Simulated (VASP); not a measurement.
# KNaCl2 (R-3m) in VASP: single point with PBEsol+D3(BJ)

Aim: the single point of KNaCl2 with PBEsol+D3(BJ).

Everything below comes from runs of VASP 6.6.1. Logs are shortened: lines on timing, memory, paths and dates and some standing lists are left out, and cuts for length are marked.

### 1 The cell of the first run

It takes space group R-3m (No. 166, trigonal). The conventional cell has a = 4.174 Å, b = 4.174 Å, c = 20.692 Å, α = 90.00°, β = 90.00°, γ = 120.00°. Within 4.0 Å of K (site symmetry -3m) lie 6 Cl at 3.07 Å. Na (site symmetry -3m) has 6 Cl at 2.86 Å within 3.8 Å. Within 4.0 Å of Cl (site symmetry 3m) lie 3 Na at 2.86 Å and 3 K at 3.07 Å and 3 Cl at 3.91 Å.

### 2 Single point, PBEsol+D3(BJ)

File INCAR:

```
SYSTEM = KNaCl2
ALGO     = Normal         ! electronic algorithm
EDIFF    = 1E-6           ! SCF threshold, eV
ENCUT    = 520            ! plane-wave cutoff, eV
GGA      = PS             ! functional
ISIF     = 2              ! what is computed and relaxed
ISMEAR   = 0              ! smearing method
IVDW     = 12             ! dispersion correction
LASPH    = .True.         ! aspherical terms in the spheres
LCHARG   = .True.         ! write CHGCAR
LELF     = .True.         ! ELF
LREAL    = .False.        ! projectors in reciprocal space
LVHAR    = .True.       
LWAVE    = .False.        ! write WAVECAR
NBANDS   = 23             ! bands
NELM     = 60             ! most SCF steps
PREC     = Accurate       ! precision mode
SIGMA    = 0.01           ! smearing width, eV
```

File KPOINTS:

```
k-points
0
Gamma
  6 6 6
  0 0 0
```

File POSCAR:

```
KNaCl2
1.0
    2.0868681172      1.2048540347      6.8971954914
   -2.0868681172      1.2048540347      6.8971954914
    0.0000000000     -2.4097075730      6.8971955781
K Na Cl
1 1 2
Direct
    0.5000000000      0.5000000000      0.5000000000
    1.0000000000      0.0000000000      0.0000000000
    0.7412182910      0.7412182910      0.7412182910
    0.2587817090      0.2587817090      0.2587817090
```

Potentials or basis: VASP PAW PBE potentials, release 64 (K_sv, Na_pv, Cl).

Launch:

```sh
cat potpaw_PBE.64/K_sv/POTCAR potpaw_PBE.64/Na_pv/POTCAR potpaw_PBE.64/Cl/POTCAR > POTCAR
mpirun -np 1 vasp_std > vasp.out
```

OUTCAR:

```text
SYSTEM = KNaCl2
   EDIFF = 1E-6
   ENCUT = 520
   GGA = PS
   ISIF = 2
   ISMEAR = 0
   IVDW = 12
   LASPH = .True.
   LREAL = .False.
   NELM = 60
   PREC = Accurate
 IVDW          = 12

 ion  position               nearest neighbor table
   1  0.500  0.500  0.500-   4 3.07   3 3.07   4 3.07   4 3.07   3 3.07   3 3.07
   2  0.000  0.000  0.000-
   3  0.741  0.741  0.741-   1 3.07   1 3.07   1 3.07
   4  0.259  0.259  0.259-   1 3.07   1 3.07   1 3.07

  LATTYP: Found a trigonal (rhomboedric) cell.
 ALAT       =     7.3060247351
 COS(alpha) =     0.8368234573

  Lattice vectors:

 A1 = (   2.0868681172,   1.2048540347,   6.8971954914)
 A2 = (  -2.0868681172,   1.2048540347,   6.8971954914)
 A3 = (   0.0000000000,  -2.4097075730,   6.8971955781)

Analysis of symmetry for initial positions (statically):
=====================================================================
 Subroutine PRICEL returns:
 Original cell was already a primitive cell.

 Routine SETGRP: Setting up the symmetry group for a
 trigonal (rhombohedral) supercell.

 Subroutine GETGRP returns: Found 12 space group operations
 (whereof 12 operations were pure point group operations)
 out of a pool of 12 trial point group operations.

The static configuration has the point symmetry D_3d.

Analysis of symmetry for dynamics (positions and initial velocities):
=====================================================================
 Subroutine PRICEL returns:
 Original cell was already a primitive cell.

 Routine SETGRP: Setting up the symmetry group for a
 trigonal (rhombohedral) supercell.

 Subroutine GETGRP returns: Found 12 space group operations
 (whereof 12 operations were pure point group operations)
 out of a pool of 12 trial point group operations.

The dynamic configuration has the point symmetry D_3d.

 Subroutine INISYM returns: Found 12 space group operations
 (whereof 12 operations are pure point group operations),
 and found     1 'primitive' translations

----------------------------------------------------------------------------------------

                                     Primitive cell

  volume of cell :     104.0527

  direct lattice vectors                    reciprocal lattice vectors
     2.086868117  1.204854035  6.897195491     0.239593483  0.138329363  0.048328818
    -2.086868117  1.204854035  6.897195491    -0.239593483  0.138329363  0.048328818
     0.000000000 -2.409707573  6.897195578     0.000000000 -0.276658722  0.048328828

  length of vectors
     7.306024735  7.306024735  7.306024735     0.280848223  0.280848223  0.280848223

  position of ions in fractional coordinates (direct lattice)
     0.500000000  0.500000000  0.500000000
     0.000000000  0.000000000  0.000000000
     0.741218291  0.741218291  0.741218291
     0.258781709  0.258781709  0.258781709

  ion indices of the primitive-cell ions
   primitive index   ion index
                 1           1
                 2           2
                 3           3
                 4           4

----------------------------------------------------------------------------------------

 KPOINTS: k-points

Automatic generation of k-mesh.
 Grid dimensions read from file:
 generate k-points for:    6    6    6

 Generating k-lattice:

  Cartesian coordinates                     Fractional coordinates (reciprocal lattice)
     0.039932247  0.023054894  0.008054803     0.166666667  0.000000000 -0.000000000
    -0.039932247  0.023054894  0.008054803     0.000000000  0.166666667 -0.000000000
     0.000000000 -0.046109787  0.008054805    -0.000000000 -0.000000000  0.166666667

  Length of vectors
     0.046808037  0.046808037  0.046808037

  Shift w.r.t. Gamma in fractional coordinates (k-lattice)
     0.000000000  0.000000000  0.000000000

 Subroutine IBZKPT returns following result:
 ===========================================

 Found     32 irreducible k-points:

 Following reciprocal coordinates:
            Coordinates               Weight
  0.000000  0.000000  0.000000      1.000000
  0.166667  0.000000 -0.000000      6.000000
  0.333333  0.000000 -0.000000      6.000000
  0.500000  0.000000  0.000000      3.000000
  0.166667  0.166667 -0.000000      6.000000
  0.333333  0.166667 -0.000000     12.000000
[... 16 lines left out ...]
  0.500000  0.500000  0.166667      6.000000
 -0.333333  0.500000  0.166667     12.000000
 [... further k-points ...]
   k-points           NKPTS =     32   k-points in BZ     NKDIM =     32   number of bands    NBANDS=     23
   number of dos      NEDOS =    301   number of ions     NIONS =      4
   total plane-waves  NPLWV = 157464
   dimension x,y,z NGX =    54 NGY =   54 NGZ =   54
   dimension x,y,z NGXF=   108 NGYF=  108 NGZF=  108
   ions per type =               1   1   2
   NGX,Y,Z   is equivalent  to a cutoff of  12.29, 12.29, 12.29 a.u.
   NGXF,Y,Z  is equivalent  to a cutoff of  24.58, 24.58, 24.58 a.u.
 SYSTEM =  KNaCl2
   PREC   = accura    normal or accurate (medium, high low for compatibility)
   ISTART =      0    job   : 0-new  1-cont  2-samecut
   ICHARG =      2    charge: 1-file 2-atom 10-const
   ISPIN  =      1    spin polarized calculation?
   LNONCOLLINEAR =      F non collinear calculations
   LSORBIT =      F    spin-orbit coupling
   LASPH  =      T    aspherical Exc in radial PAW
   ENCUT  =  520.0 eV  38.22 Ry    6.18 a.u.  13.58 13.58 13.58*2*pi/ulx,y,z
   NELM   =     60;   NELMIN=  2; NELMDL= -5     # of ELM steps
   EDIFF  = 0.1E-05   stopping-criterion for ELM
   LREAL  =      F    real-space projection
   EDIFFG = 0.1E-04   stopping-criterion for IOM
   NSW    =      0    number of steps for IOM
   IBRION =     -1    ionic relax: 0-MD 1-quasi-New 2-CG
   NFREE  =      0    steps in history (QN), initial steepest desc. (CG)
   ISIF   =      2    stress and relaxation
   ISYM   =      2    0-nonsym 1-usesym 2-fastsym
   POTIM  = 0.5000    time-step for ionic-motion
   TEBEG  =    0.0;   TEEND  =   0.0 temperature during run
   PSTRESS=    0.0 pullay stress
   NELECT =      30.0000    total number of electrons
   NUPDOWN=      -1.0000    fix difference up-down
   EMIN   =  10.00;   EMAX   =-10.00  energy-range for DOS
   EFERMI =   0.00;   METHOD = LEGACY
   ISMEAR =     0;   SIGMA  =   0.01  broadening in eV -4-tet -1-fermi 0-gaus
   EFERMI_NEDOS =   21; number of points for ismear=-14 and -15
   IALGO  =     38    algorithm
   IMIX   =      4    mixing-type and parameters
     AMIX     =   0.40;   BMIX     =  1.00
     AMIX_MAG =   1.60;   BMIX_MAG =  1.00
  volume/ion in A,a.u.               =      26.01       175.55
  Fermi-wavevector in a.u.,A,eV,Ry     =   1.081511  2.043759 15.914267  1.169666
  Thomas-Fermi vector in A             =   2.217529
   LORBIT       =      0    0 simple, 1 ext, 2 COOP (PROOUT), +10 PAW based schemes
   GGA     = PS    functional components
   LHFCALC =     F    Hartree Fock is set to
   AEXX    =    0.0000 exact exchange contribution
   IVDW    =    12    specifies the selected vdW correction
   LEPSILON=     F    determine dielectric tensor
   LRPA    =     F    only Hartree local field effects (RPA)
 non-spin polarized calculation
 Gauss-broadening in eV      SIGMA  =   0.01
  energy-cutoff  :      520.00
  volume of cell :      104.05
 maximum number of plane-waves:      2821
   NGX = 27   NGY = 27   NGZ = 27

 number of electron      30.0000003 magnetization

 Free energy of the ion-electron system (eV)
  ---------------------------------------------------
  ext. energy  EPLUGINS =         0.00000000
  ---------------------------------------------------
  free energy    TOTEN  =       -13.95697114 eV

  energy without entropy =      -13.95697114  energy(sigma->0) =      -13.95697114

 E-fermi :  -1.0939     XC(G=0):  -8.1216

 val. band max:       -1.2549200031   @ k =   0.0000   0.0000   0.0000
 cond. band min:       3.7176034286   @ k =   0.0000   0.0000   0.0000
 fundamental gap:      4.9725234317
 Fermi energy:        -1.0938965713

 k-point     1 :       0.0000    0.0000    0.0000
  band No.  band energies     occupation
      1     -28.3121      2.00000
      2     -21.9467      2.00000
      3     -21.9200      2.00000
      4     -21.9200      2.00000
      5     -13.6555      2.00000
      6     -13.6342      2.00000
[... 15 lines left out ...]
     22       8.7800      0.00000
     23       9.6710      0.00000

 k-point     2 :       0.1667    0.0000   -0.0000
  band No.  band energies     occupation
      1     -28.3081      2.00000
      2     -21.9457      2.00000
      3     -21.9234      2.00000
      4     -21.9207      2.00000
      5     -13.6463      2.00000
      6     -13.5825      2.00000
[... 15 lines left out ...]
     22       8.9341      0.00000
     23       9.2121      0.00000

 k-point     3 :       0.3333    0.0000   -0.0000
  band No.  band energies     occupation
      1     -28.3001      2.00000
      2     -21.9438      2.00000
      3     -21.9302      2.00000
      4     -21.9220      2.00000
      5     -13.6065      2.00000
      6     -13.4972      2.00000
[... 15 lines left out ...]
     22       9.2261      0.00000
     23       9.2892      0.00000
[... 495 lines left out ...]
 k-point    23 :       0.5000    0.5000    0.1667
  band No.  band energies     occupation
      1     -28.3001      2.00000
      2     -21.9438      2.00000
      3     -21.9302      2.00000
      4     -21.9220      2.00000
      5     -13.6288      2.00000
      6     -13.4745      2.00000
[... 15 lines left out ...]
     22       9.2289      0.00000
     23       9.2414      0.00000

 k-point    24 :      -0.3333    0.5000    0.1667
  band No.  band energies     occupation
      1     -28.2960      2.00000
      2     -21.9429      2.00000
      3     -21.9317      2.00000
      4     -21.9245      2.00000
      5     -13.5752      2.00000
      6     -13.4654      2.00000
[... 15 lines left out ...]
     22       9.3707      0.00000
     23       9.8138      0.00000

 [... further k-points ...]

------------------------ aborting loop because EDIFF is reached ----------------------------------------

 Edisp (eV)   -0.77714

 E8    (eV) :    -0.5148

  FORCE on cell =-STRESS in cart. coord.  units (eV):
  Direction    XX          YY          ZZ          XY          YZ          ZX
  --------------------------------------------------------------------------------------
  -------------------------------------------------------------------------------------
  Total      -0.80415    -0.80415    -0.79804     0.00000     0.00000     0.00000
  in kB     -12.38210   -12.38210   -12.28798     0.00000     0.00000     0.00000
  external pressure =      -12.35 kB  Pullay stress =        0.00 kB

 VOLUME and BASIS-vectors are now :
 -----------------------------------------------------------------------------
  energy-cutoff  :      520.00
  volume of cell :      104.05
      direct lattice vectors                 reciprocal lattice vectors
     2.086868117  1.204854035  6.897195491     0.239593483  0.138329363  0.048328818
    -2.086868117  1.204854035  6.897195491    -0.239593483  0.138329363  0.048328818
     0.000000000 -2.409707573  6.897195578     0.000000000 -0.276658722  0.048328828

 POSITION                                       TOTAL-FORCE (eV/Angst)
 -----------------------------------------------------------------------------------
      0.00000      0.00000     10.34579        -0.000000      0.000000      0.000000
      0.00000      0.00000      0.00000         0.000000      0.000000      0.000000
      0.00000      0.00000     15.33698         0.000000     -0.000000     -0.008425
      0.00000      0.00000      5.35460         0.000000      0.000000      0.008425
 -----------------------------------------------------------------------------------
    total drift:                                0.000000     -0.000000      0.000000

  FREE ENERGIE OF THE ION-ELECTRON SYSTEM (eV)
  ---------------------------------------------------
  free  energy   TOTEN  =       -14.7341115168 eV

  energy  without entropy=      -14.7341115168  energy(sigma->0) =      -14.73411152
```

It took 3.6 min on 1 thread of AMD EPYC 7R43 (Zen 3), shared host; peak memory 0.36 GiB.

Results:

```yaml
Free_energy: -14.7341 eV
Pressure: -1.2 GPa
Largest_force: 0.008 eV/Å
Band_gap_on_the_k_mesh: 4.97 eV
Dispersion_energy_per_atom: -0.194 eV
```

Forces in eV/Å, atoms in the order of the input:
```
K    0.000  0.000  0.000
Na   0.000  0.000  0.000
Cl   0.000  0.000 -0.008
Cl   0.000  0.000  0.008
```

Caveat: the PAW data sets were made with another functional, which shifts forces and pressure a little. A k mesh can miss the band edges.
